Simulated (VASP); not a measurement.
# ScIn3 (Pm-3m) in VASP: a series of runs

The runs below take ScIn3 through single point, with PBEsol.

All numbers are computed with VASP 6.6.1; they aren't measurements. Logs are shortened: lines on timing, memory, paths and dates and some standing lists are left out, and cuts for length are marked.

### 1 The cell of the first run

It takes space group Pm-3m (No. 221, cubic). Conventional cell: a = 4.460 Å, b = 4.460 Å, c = 4.460 Å, α = 90.00°, β = 90.00°, γ = 90.00°. Sc (site symmetry m-3m) has 12 In at 3.15 Å within 4.1 Å. Within 4.1 Å of In (site symmetry 4/mmm) lie 4 Sc at 3.15 Å and 8 In at 3.15 Å.

### 2 Single point, PBEsol

Input file INCAR:

```
SYSTEM = ScIn3
PREC     = Accurate       ! precision mode
ENCUT    = 520            ! plane-wave cutoff, eV
EDIFF    = 1E-7           ! SCF threshold, eV
ISMEAR   = 0              ! smearing method
SIGMA    = 0.1            ! smearing width, eV
LREAL    = .FALSE.        ! projectors in reciprocal space
LASPH    = .TRUE.         ! aspherical terms in the spheres
NELM     = 60             ! most SCF steps
ALGO     = Fast           ! electronic algorithm
ISIF     = 2              ! what is computed and relaxed
LWAVE    = .FALSE.        ! write WAVECAR
LCHARG   = .FALSE.        ! write CHGCAR
GGA      = PS             ! functional
NBANDS   = 33             ! bands
```

Input file KPOINTS:

```
Automatic mesh
0
G
  10 10 10
  0 0 0
```

Input file POSCAR:

```
ScIn3
1.0
    4.4600000000      0.0000000000      0.0000000000
    0.0000000000      4.4600000000      0.0000000000
    0.0000000000      0.0000000000      4.4600000000
Sc In
1 3
Direct
    0.0000000000      0.0000000000      0.0000000000
    0.0000000000      0.5000000000      0.5000000000
    0.5000000000      0.0000000000      0.5000000000
    0.5000000000      0.5000000000      0.0000000000
```

Potentials or basis: VASP PAW PBE potentials, release 64 (Sc_sv, In_d).

Started as:

```bash
cat potpaw_PBE.64/Sc_sv/POTCAR potpaw_PBE.64/In_d/POTCAR > POTCAR
mpirun -np 1 vasp_std > vasp.out
```

OUTCAR:

```text
SYSTEM = ScIn3
   PREC = Accurate
   ENCUT = 520
   EDIFF = 1E-7
   ISMEAR = 0
   LREAL = .FALSE.
   LASPH = .TRUE.
   NELM = 60
   ISIF = 2
   GGA = PS

 ion  position               nearest neighbor table
   1  0.000  0.000  0.000-   2 3.15   3 3.15   4 3.15   2 3.15   3 3.15   2 3.15   4 3.15   2 3.15
                             3 3.15   4 3.15   3 3.15   4 3.15
   2  0.000  0.500  0.500-   1 3.15   3 3.15   4 3.15   1 3.15   4 3.15   1 3.15   3 3.15   1 3.15
                             3 3.15   4 3.15   4 3.15   3 3.15
   3  0.500  0.000  0.500-   1 3.15   2 3.15   4 3.15   1 3.15   4 3.15   2 3.15   4 3.15   4 3.15
                             1 3.15   2 3.15   1 3.15   2 3.15
   4  0.500  0.500  0.000-   1 3.15   2 3.15   3 3.15   2 3.15   3 3.15   1 3.15   3 3.15   3 3.15
                             1 3.15   2 3.15   2 3.15   1 3.15

  LATTYP: Found a simple cubic cell.
 ALAT       =     4.4600000000

  Lattice vectors:

 A1 = (   4.4600000000,   0.0000000000,   0.0000000000)
 A2 = (   0.0000000000,   4.4600000000,   0.0000000000)
 A3 = (   0.0000000000,   0.0000000000,   4.4600000000)

Analysis of symmetry for initial positions (statically):
=====================================================================
 Subroutine PRICEL returns:
 Original cell was already a primitive cell.

 Routine SETGRP: Setting up the symmetry group for a
 simple cubic supercell.

 Subroutine GETGRP returns: Found 48 space group operations
 (whereof 48 operations were pure point group operations)
 out of a pool of 48 trial point group operations.

The static configuration has the point symmetry O_h .

Analysis of symmetry for dynamics (positions and initial velocities):
=====================================================================
 Subroutine PRICEL returns:
 Original cell was already a primitive cell.

 Routine SETGRP: Setting up the symmetry group for a
 simple cubic supercell.

 Subroutine GETGRP returns: Found 48 space group operations
 (whereof 48 operations were pure point group operations)
 out of a pool of 48 trial point group operations.

The dynamic configuration has the point symmetry O_h .

 Subroutine INISYM returns: Found 48 space group operations
 (whereof 48 operations are pure point group operations),
 and found     1 'primitive' translations

----------------------------------------------------------------------------------------

                                     Primitive cell

  volume of cell :      88.7165

  direct lattice vectors                    reciprocal lattice vectors
     4.460000000  0.000000000  0.000000000     0.224215247  0.000000000  0.000000000
     0.000000000  4.460000000  0.000000000     0.000000000  0.224215247  0.000000000
     0.000000000  0.000000000  4.460000000     0.000000000  0.000000000  0.224215247

  length of vectors
     4.460000000  4.460000000  4.460000000     0.224215247  0.224215247  0.224215247

  position of ions in fractional coordinates (direct lattice)
     0.000000000  0.000000000  0.000000000
     0.000000000  0.500000000  0.500000000
     0.500000000  0.000000000  0.500000000
     0.500000000  0.500000000  0.000000000

  ion indices of the primitive-cell ions
   primitive index   ion index
                 1           1
                 2           2
                 3           3
                 4           4

----------------------------------------------------------------------------------------

 KPOINTS: Automatic mesh

Automatic generation of k-mesh.
 Grid dimensions read from file:
 generate k-points for:   10   10   10

 Generating k-lattice:

  Cartesian coordinates                     Fractional coordinates (reciprocal lattice)
     0.022421525  0.000000000  0.000000000     0.100000000  0.000000000  0.000000000
     0.000000000  0.022421525  0.000000000     0.000000000  0.100000000  0.000000000
     0.000000000  0.000000000  0.022421525     0.000000000  0.000000000  0.100000000

  Length of vectors
     0.022421525  0.022421525  0.022421525

  Shift w.r.t. Gamma in fractional coordinates (k-lattice)
     0.000000000  0.000000000  0.000000000

 Subroutine IBZKPT returns following result:
 ===========================================

 Found     56 irreducible k-points:

 Following reciprocal coordinates:
            Coordinates               Weight
  0.000000  0.000000  0.000000      1.000000
  0.100000  0.000000  0.000000      6.000000
  0.200000  0.000000  0.000000      6.000000
  0.300000  0.000000  0.000000      6.000000
  0.400000  0.000000  0.000000      6.000000
  0.500000  0.000000  0.000000      3.000000
[... 16 lines left out ...]
  0.200000  0.100000  0.100000     24.000000
  0.300000  0.100000  0.100000     24.000000
 [... further k-points ...]
   k-points           NKPTS =     56   k-points in BZ     NKDIM =     56   number of bands    NBANDS=     33
   number of dos      NEDOS =    301   number of ions     NIONS =      4
   total plane-waves  NPLWV =  46656
   dimension x,y,z NGX =    36 NGY =   36 NGZ =   36
   dimension x,y,z NGXF=    72 NGYF=   72 NGZF=   72
   ions per type =               1   3
   NGX,Y,Z   is equivalent  to a cutoff of  13.42, 13.42, 13.42 a.u.
   NGXF,Y,Z  is equivalent  to a cutoff of  26.84, 26.84, 26.84 a.u.
 SYSTEM =  ScIn3
   PREC   = accura    normal or accurate (medium, high low for compatibility)
   ISTART =      0    job   : 0-new  1-cont  2-samecut
   ICHARG =      2    charge: 1-file 2-atom 10-const
   ISPIN  =      1    spin polarized calculation?
   LNONCOLLINEAR =      F non collinear calculations
   LSORBIT =      F    spin-orbit coupling
   LASPH  =      T    aspherical Exc in radial PAW
   ENCUT  =  520.0 eV  38.22 Ry    6.18 a.u.   8.29  8.29  8.29*2*pi/ulx,y,z
   NELM   =     60;   NELMIN=  2; NELMDL= -5     # of ELM steps
   EDIFF  = 0.1E-06   stopping-criterion for ELM
   LREAL  =      F    real-space projection
   EDIFFG = 0.1E-05   stopping-criterion for IOM
   NSW    =      0    number of steps for IOM
   IBRION =     -1    ionic relax: 0-MD 1-quasi-New 2-CG
   NFREE  =      0    steps in history (QN), initial steepest desc. (CG)
   ISIF   =      2    stress and relaxation
   ISYM   =      2    0-nonsym 1-usesym 2-fastsym
   POTIM  = 0.5000    time-step for ionic-motion
   TEBEG  =    0.0;   TEEND  =   0.0 temperature during run
   PSTRESS=    0.0 pullay stress
   NELECT =      50.0000    total number of electrons
   NUPDOWN=      -1.0000    fix difference up-down
   EMIN   =  10.00;   EMAX   =-10.00  energy-range for DOS
   EFERMI =   0.00;   METHOD = LEGACY
   ISMEAR =     0;   SIGMA  =   0.10  broadening in eV -4-tet -1-fermi 0-gaus
   EFERMI_NEDOS =   21; number of points for ismear=-14 and -15
   IALGO  =     68    algorithm
   IMIX   =      4    mixing-type and parameters
     AMIX     =   0.40;   BMIX     =  1.00
     AMIX_MAG =   1.60;   BMIX_MAG =  1.00
  volume/ion in A,a.u.               =      22.18       149.67
  Fermi-wavevector in a.u.,A,eV,Ry     =   1.352270  2.555419 24.880066  1.828633
  Thomas-Fermi vector in A             =   2.479622
   LORBIT       =      0    0 simple, 1 ext, 2 COOP (PROOUT), +10 PAW based schemes
   GGA     = PS    functional components
   LHFCALC =     F    Hartree Fock is set to
   AEXX    =    0.0000 exact exchange contribution
   IVDW    =     0    specifies the selected vdW correction
   LEPSILON=     F    determine dielectric tensor
   LRPA    =     F    only Hartree local field effects (RPA)
 non-spin polarized calculation
 RMM-DIIS sequential band-by-band and
 Gauss-broadening in eV      SIGMA  =   0.10
  energy-cutoff  :      520.00
  volume of cell :       88.72
 maximum number of plane-waves:      2440
 NGX is ok and might be reduce to    36
   NGX = 17   NGY = 17   NGZ = 17

 number of electron      50.0000012 magnetization

 Free energy of the ion-electron system (eV)
  ---------------------------------------------------
  ext. energy  EPLUGINS =         0.00000000
  ---------------------------------------------------
  free energy    TOTEN  =       -17.04358863 eV

  energy without entropy =      -17.03357898  energy(sigma->0) =      -17.03858381

 E-fermi :   8.2292     XC(G=0): -11.0182

 val. band max:        8.1953625474   @ k =   0.3000   0.2000   0.1000
 cond. band min:       8.2498685099   @ k =   0.2000   0.2000   0.0000
 fundamental gap:      0.0545059625
 Fermi energy:         8.2292309288

 k-point     1 :       0.0000    0.0000    0.0000
  band No.  band energies     occupation
      1     -41.4371      2.00000
      2     -20.1804      2.00000
      3     -20.1804      2.00000
      4     -20.1804      2.00000
      5      -6.8040      2.00000
      6      -6.7775      2.00000
[... 25 lines left out ...]
     32      12.6875      0.00000
     33      12.6875      0.00000

 k-point     2 :       0.1000    0.0000    0.0000
  band No.  band energies     occupation
      1     -41.4371      2.00000
      2     -20.1815      2.00000
      3     -20.1805      2.00000
      4     -20.1805      2.00000
      5      -6.7904      2.00000
      6      -6.7738      2.00000
[... 25 lines left out ...]
     32      12.7478      0.00000
     33      12.7482      0.00000

 k-point     3 :       0.2000    0.0000    0.0000
  band No.  band energies     occupation
      1     -41.4370      2.00000
      2     -20.1844      2.00000
      3     -20.1806      2.00000
      4     -20.1806      2.00000
      5      -6.7639      2.00000
      6      -6.7518      2.00000
[... 25 lines left out ...]
     32      12.6351      0.00000
     33      12.6433      0.00000

 k-point     4 :       0.3000    0.0000    0.0000
  band No.  band energies     occupation
      1     -41.4369      2.00000
      2     -20.1879      2.00000
      3     -20.1807      2.00000
      4     -20.1807      2.00000
      5      -6.7509      2.00000
      6      -6.6963      2.00000
[... 673 lines left out ...]
     32      13.0027      0.00000
     33      13.1671      0.00000

 k-point    23 :       0.2000    0.1000    0.1000
  band No.  band energies     occupation
      1     -41.4369      2.00000
      2     -20.1844      2.00000
      3     -20.1817      2.00000
      4     -20.1814      2.00000
      5      -6.7516      2.00000
      6      -6.7238      2.00000
[... 25 lines left out ...]
     32      12.5229      0.00000
     33      12.7407      0.00000

 k-point    24 :       0.3000    0.1000    0.1000
  band No.  band energies     occupation
      1     -41.4368      2.00000
      2     -20.1877      2.00000
      3     -20.1818      2.00000
      4     -20.1815      2.00000
      5      -6.7296      2.00000
      6      -6.6830      2.00000
[... 25 lines left out ...]
     32      12.2078      0.00000
     33      13.2492      0.00000

 [... further k-points ...]

------------------------ aborting loop because EDIFF is reached ----------------------------------------

  FORCE on cell =-STRESS in cart. coord.  units (eV):
  Direction    XX          YY          ZZ          XY          YZ          ZX
  --------------------------------------------------------------------------------------
  -------------------------------------------------------------------------------------
  Total       -0.1984950     -0.1984950     -0.1984950     -0.0000000     -0.0000000      0.0000000
  in kB       -3.5847227     -3.5847227     -3.5847227     -0.0000000     -0.0000000      0.0000000
  external PRESSURE =      -3.5847227 kB  Pullay stress =       0.0000000 kB

 VOLUME and BASIS-vectors are now :
 -----------------------------------------------------------------------------
  energy-cutoff  :      520.00
  volume of cell :       88.72
      direct lattice vectors                 reciprocal lattice vectors
     4.460000000  0.000000000  0.000000000     0.224215247  0.000000000  0.000000000
     0.000000000  4.460000000  0.000000000     0.000000000  0.224215247  0.000000000
     0.000000000  0.000000000  4.460000000     0.000000000  0.000000000  0.224215247

 POSITION                                       TOTAL-FORCE (eV/Angst)
 -----------------------------------------------------------------------------------
      0.00000      0.00000      0.00000         0.000000      0.000000      0.000000
      0.00000      2.23000      2.23000         0.000000      0.000000      0.000000
      2.23000      0.00000      2.23000         0.000000      0.000000      0.000000
      2.23000      2.23000      0.00000         0.000000      0.000000      0.000000
 -----------------------------------------------------------------------------------
    total drift:                                0.000000      0.000000      0.000000

  FREE ENERGIE OF THE ION-ELECTRON SYSTEM (eV)
  ---------------------------------------------------
  free  energy   TOTEN  =       -17.0435886337 eV

  energy  without entropy=      -17.0335789815  energy(sigma->0) =      -17.03858381
```

It took 6.5 min on 1 thread of Oxide Virtual Turin-like, shared host; peak memory 0.27 GiB.

What came out:

* Free energy: -17.0436 eV
* Pressure: -0.4 GPa
* Band gap on the k mesh: zero (bands 25 and 26 overlap by 3.39 eV)

Caveat: the PAW data sets were made with another functional, which shifts forces and pressure a little; spin-orbit coupling is left out, which moves the levels of the heavy elements.

[end of part 1 of 2]

The gap in the log of VASP goes by the Fermi energy; the results here count the filled bands.